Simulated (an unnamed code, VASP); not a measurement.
# In2Pt (Damiaoite) in two plane-wave programs, part 2 of 2

Aim: how closely do two programs agree when they are given the same cell, functional and k mesh? The cell is taken from a series of runs on this material, whose earlier steps may have relaxed, scaled, displaced or heated it; both programs get it as it stands.

VASP 6.6.1 and the unnamed code.

So far: The structure; VASP: zone-centre phonons, PBEsol.

## Step 3: unnamed code: zone-centre phonons, PBEsol

Level of this step: the unnamed code beside VASP: Kohn-Sham DFT, plane waves, PBEsol (unnamed code).

The unnamed code runs on its PAW soft_1 files.

The same cell, functional, mesh and smearing now go to the unnamed code, which takes its cutoff from its data sets.

File input.yaml:

```yaml
crystal:
  lattice:
    - [0.0, 3.1857397989, 3.1857397989]
    - [3.1857397989, 0.0, 3.1857397989]
    - [3.1857397989, 3.1857397989, 0.0]
  atoms:
    - { symbol: In, position: [0.25, 0.25, 0.25] }
    - { symbol: In, position: [0.75, 0.75, 0.75] }
    - { symbol: Pt, position: [0.0, 0.0, 0.0] }
kpoints:
  mp_grid: { grid: [12, 12, 12] }
hamiltonian:
  xc: pbesol
  pseudopotentials: { kind: paw, paw: { folder: soft_1 }, xc_functional: pbe }
scf:
  occupations: { method: methfessel_paxton, width: 0.2 }
output:
  eigenvalues: true
phonons:
  method: dfpt
```

Started as:

```
$ dft run input.yaml --threads 4 --pin off --max-ram 10240MiB --backend cpu --events-out ev --progress --plain --runs-dir out
```

Numbers of over 12 decimals in the logs are rounded to 6 here.

The log of the run:

```text
zone centre: on kpoints.mp_grid the ground state, and the responses unless they are solved on pairs of k-points, stand on 163 of the mesh's 1728 k-points, reduced under 8 symmetry operations, with k and −k counted as one. Each operation leaves every solved displacement unchanged or reverses it
Engine: dft, aarch64-unknown-linux-gnu
Pseudopotentials: kind: paw
Pseudopotential: In, paw, valence charge 13, recommended cutoff 420 eV (normal), soft_1/In.paw
Pseudopotential: Pt, paw, valence charge 18, recommended cutoff 420 eV (normal), soft_1/Pt.paw
Functional definition: PBEsol
  exchange = pbesol_x
  correlation = pbesol_c
Crystal: 3 atoms, lattice volume = 64.664 Å³
Basis set: ecut = 420 eV, 1243 PW (Γ), exchange–correlation on 64×64×64 points (8 copies of the dense FFT grid, shifted against one another)
Bands: 27, of which v1, the nominal top of the filled ones, is band 22 counted from 1 (21 counted from 0)
Symmetry: 48 space group operations
k-points: 163 of 1728 (irreducible under 8 space group operations, time reversal used)
Non-local potential: In, projectors of the file, l = 0: 2, l = 1: 2, l = 2: 2, l = 3: 1
Non-local potential: Pt, projectors of the file, l = 0: 3, l = 1: 2, l = 2: 2, l = 3: 1
PAW form: soft (Blöchl's): semilocal exchange-correlation on the pseudo side does not see the compensation charge
PAW frozen core: In, regenerated for the run's functional, and the local potential with it (the file was generated under x = pbe(κ = 0.804, μ = 0.219515), c = pbe(β = 0.066725))
PAW frozen core: Pt, regenerated for the run's functional, and the local potential with it (the file was generated under x = pbe(κ = 0.804, μ = 0.219515), c = pbe(β = 0.066725))
PAW one-centre angular grid: In, 590 points (default); XC on 64 Gauss nodes
PAW one-centre angular grid: Pt, 590 points (default); XC on 64 Gauss nodes
Initial density: superposition of atomic densities (chi_scale 0.1, normalization cell, long waves kept (reshape's long-wave potential 0.00 eV rms))
Initial wavefunctions: pseudopotential atomic-orbital guess
Functional: x = pbesol(κ = 0.804, μ = 0.123457), c = pbesol(β = 0.046)
SCF iter   1: F=—  HF=-23439.454134 eV  |F-HF|=—  |Δ(HF+E_count)|=         —  Δρ=9.75e-2  dr2=8.62e0  ethr=3.10e-3  ⟨swp⟩=5.4  Hψ=17222  notcnv=0
preconditioner: auto → Kerker (q_TF=auto, 2.559 Å⁻¹)  [metal: Δε(μ)=0.034 eV  Ē_g=14.032 eV  σ=0.200 eV  W_gap=0.14  n_scr=14 (ndim 8)  ℏωp=27.7 eV  f_vac=0.007  D(μ)=1.22/eV (n_scr^D=8)]
SCF iter   2: F=—  HF=-23437.748662 eV  |F-HF|=—  |Δ(HF+E_count)|=    1.71e0  S|Δr|=    0.00e0  Δρ=1.79e-2  dr2=1.09e-1  ethr=3.10e-3  ⟨swp⟩=2.1  Hψ=9931  notcnv=0  defer=57
SCF iter   3: F=—  HF=-23437.766750 eV  |F-HF|=—  |Δ(HF+E_count)|=   1.81e-2  S|Δr|=    0.00e0  Δρ=1.02e-2  dr2=3.89e-2  ethr=2.47e-4  ⟨swp⟩=1.1  Hψ=5585  notcnv=0  defer=57
SCF iter   4: F=—  HF=-23437.773855 eV  |F-HF|=—  |Δ(HF+E_count)|=   7.10e-3  S|Δr|=    0.00e0  Δρ=2.53e-3  dr2=5.08e-3  ethr=8.84e-5  ⟨swp⟩=1.0  Hψ=4327  notcnv=0  defer=57
SCF iter   5: F=—  HF=-23437.773766 eV  |F-HF|=—  |Δ(HF+E_count)|=   8.98e-5  S|Δr|=    0.00e0  Δρ=7.94e-4  dr2=8.15e-4  ethr=1.16e-5  ⟨swp⟩=2.1  Hψ=7236  notcnv=0  defer=57
SCF iter   6: F=—  HF=-23437.773832 eV  |F-HF|=—  |Δ(HF+E_count)|=   6.66e-5  S|Δr|=    0.00e0  Δρ=2.78e-4  dr2=1.09e-4  ethr=1.85e-6  ⟨swp⟩=2.6  Hψ=6728  notcnv=0  defer=57
SCF iter   7: F=—  HF=-23437.773868 eV  |F-HF|=—  |Δ(HF+E_count)|=   3.57e-5  S|Δr|=    0.00e0  Δρ=7.68e-5  dr2=6.62e-6  ethr=2.48e-7  ⟨swp⟩=2.0  Hψ=5481  notcnv=0  defer=57
SCF iter   8: F=—  HF=-23437.773870 eV  |F-HF|=—  |Δ(HF+E_count)|=   2.23e-6  S|Δr|=    0.00e0  Δρ=1.54e-5  dr2=2.31e-7  ethr=1.50e-8  ⟨swp⟩=2.8  Hψ=7354  notcnv=0  defer=57
SCF iter   9: F=—  HF=-23437.773873 eV  |F-HF|=—  |Δ(HF+E_count)|=   2.72e-6  S|Δr|=    0.00e0  Δρ=1.92e-6  dr2=1.47e-9  ethr=5.26e-10  ⟨swp⟩=2.0  Hψ=5504  notcnv=0  defer=57
SCF iter  10: F=—  HF=-23437.773873 eV  |F-HF|=—  |Δ(HF+E_count)|=  6.29e-10  S|Δr|=    0.00e0  Δρ=2.97e-7  dr2=4.03e-11  ethr=3.35e-12  ⟨swp⟩=2.1  Hψ=7405  notcnv=0  defer=57
SCF iter  11: F=-23437.773873 eV  HF=-23437.773873 eV  |F-HF|=3.64e-12  |Δ(HF+E_count)|=    0.00e0  S|Δr|=    0.00e0  Δρ=5.00e-8  dr2=1.15e-12  ethr=1.00e-12  ⟨swp⟩=7.4  Hψ=19560  notcnv=0
SCF 1 converged in 11 iterations: F = -23437.773873 eV  dr2 = 1.15e-12
  greatest PAW one-centre occupation: 1.000 electrons in one spin orbital (limit 2), on the Pt atom at site 2 (counted from 0), in its partial waves of l = 0
DFPT response loops at Γ: preconditioner auto → Kerker (q_TF=auto, 2.559 Å⁻¹) (partly filled bands, converged f_vac=0.035); β = 1.00, the filter's whole step (`scf.mixing.beta` (0.50) is not read by the response loops under this deck's `scf.mixing.preconditioner`; to damp them name `kerker` or `kerker_dos`, under which they read `scf.mixing.beta`, and type it under 1.00, their step now; both keys bind the ground state too); Broyden in place of MSR1
SCF converged after 11 iterations
Stability not checked: this state was not tested for a lower state beside it, because cold or Methfessel-Paxton smearing, or corrected tetrahedra, fill the levels in a way that the test cannot read (fill_not_monotonic; see scf.lower_state_search)
Free energy (F): -23437.773873 eV
Harris-Foulkes:  -23437.773873 eV  (|F-HF|=3.64e-12)
Internal energy: -23437.773531 eV  (E = F + TS)
E sigma→0 (E₀):  -23437.773787 eV
Entropy (-TS):   -0.000342 eV (-0.114 meV/atom)
Fermi energy:    13.474292 eV
--- Per-component energies (eV) ---
  E_band       = -267.738502
  E_kinetic    = 1038.331567
  E_local      = -4174.297108  (includes V_loc(G=0)·N_el)
  E_nonlocal   = 863.929259
  E_hartree    = 1666.704003
  E_xc         = -515.936214
  E_vxc        = -452.317214  (∫ρ·V_xc dr)
  E_paw        = -17623.076001  (= ΣΔE_a)
  E_vpaw       = -876.794381  (= ΣTr[D̂ρ^β])
  E_aug_tail   = 0.001378  (compensation charges beyond the density's cutoff)
  E_ewald      = -4694.189255
  E_core_change = 0.758838  (= ΣΔE_core)
  E_smearing   = -0.000342  (= −TS)
  E_closure    = 0.000000  (closes the sum)
  Σ components = -23437.773873   (vs F -23437.773873, Δ=0.00e0)
--- Band table (eV; the first three rows and the last of 163) ---
  k-point 0: bands = [... 18 lower, 10.6047, 10.6047, 14.4451, 17.8780, 17.8780, 17.8780, 18.1869, 18.1869, ... 1 higher]
  k-point 1: bands = [... 18 lower, 10.5867, 10.5867, 14.4715, 16.4891, 17.3018, 17.3018, 18.6272, 18.6314, ... 1 higher]
  k-point 2: bands = [... 18 lower, 10.5447, 10.5447, 13.9682, 15.6649, 16.6090, 16.6090, 18.4709, 18.7321, ... 1 higher]
  k-point 162: bands = [... 18 lower, 10.3989, 10.6815, 10.9319, 10.9319, 12.4093, 18.1949, 18.1949, 19.6812, ... 1 higher]
--- Phonons (Γ-DFPT): 2 representative perturbations + reference, on 163 of 1728 k-points (Σ response iterations 6) ---
  k mesh reduced under 8 symmetry operations, with k and −k counted as one. Each operation leaves every solved displacement unchanged or reverses it
  ASR residual: 3.668e-5 → 0.000e0 eV/Å²; symmetrization residual: 2.473e-5 eV/Å²
  ASR residual per site (eV/Å²): 2.22e-5 2.22e-5 3.67e-5
  Γ frequencies (cm⁻¹): 0.00 0.00 0.00 137.20 137.20 137.20 139.44 139.44 139.44
  non-analytic LO–TO correction: not included (Born effective charges unavailable; polar crystals: no LO–TO splitting at Γ)
```

The job ended after 22 s (4 threads of Arm Neoverse V1, shared host; peak memory 1.1 GiB).

## Step 4: Differences

Known differences besides the potentials themselves: the data sets hold 44 valence electrons in the unnamed code (on its PAW soft_1 files) and 36 in VASP; the cutoff is 420 eV in the unnamed code and 500 eV in VASP; the unnamed code makes its cores anew for this functional, VASP keeps those of its PBE data sets. Total energies have different zeros and are not compared.

The two programs side by side:

| quantity | unnamed code | VASP | difference |
| --- | --- | --- | --- |
| optical mode 1 to 3 (cm⁻¹) | 137.2 | 138.0 | -0.60 % |
| optical mode 4 to 6 (cm⁻¹) | 139.4 | 140.0 | -0.42 % |

Modes are paired by rising frequency, not by their patterns, so a pair may set unlike modes beside each other; they are those without the splitting of longitudinal modes.

## Step 5: Summary of results

| Property | Result |
| --- | --- |
| r.m.s. difference of the optical zone-centre modes, each program's sorted by frequency (zone-centre phonons, PBEsol) | 0.72 cm⁻¹ |
| difference in optical mode 1 to 3 (zone-centre phonons, PBEsol) | -0.6 % |

**Reading.** The r.m.s. difference of the optical zone-centre modes, each program's sorted by frequency is 0.72 cm⁻¹ (zone-centre phonons, PBEsol). The data sets hold unlike numbers of valence electrons (44 in the unnamed code and 36 in VASP), so part of the differences may come from the potentials. Among the rows given in per cent, the largest difference of the zone-centre phonons, PBEsol pair is in optical mode 1 to 3, -0.6 %. Such differences can come from data sets, numerical settings and the points named under the comparisons, not from the functional's error against experiment.

[Lines on the potential files, build, host, timing and source positions are cut from VASP's logs without a mark.]

[Logs are printed without paths, hosts, clocks, repeated set-up lines and the standing remarks that a program may print on its own settings, such as how far it seeks lower states.]

[Hosts, paths, dates, database ids (printed as entryN), source tags and the programs' standing remarks are cut or masked in the printed files.]

[VASP runs that did not converge can be left out without a line of their own.]
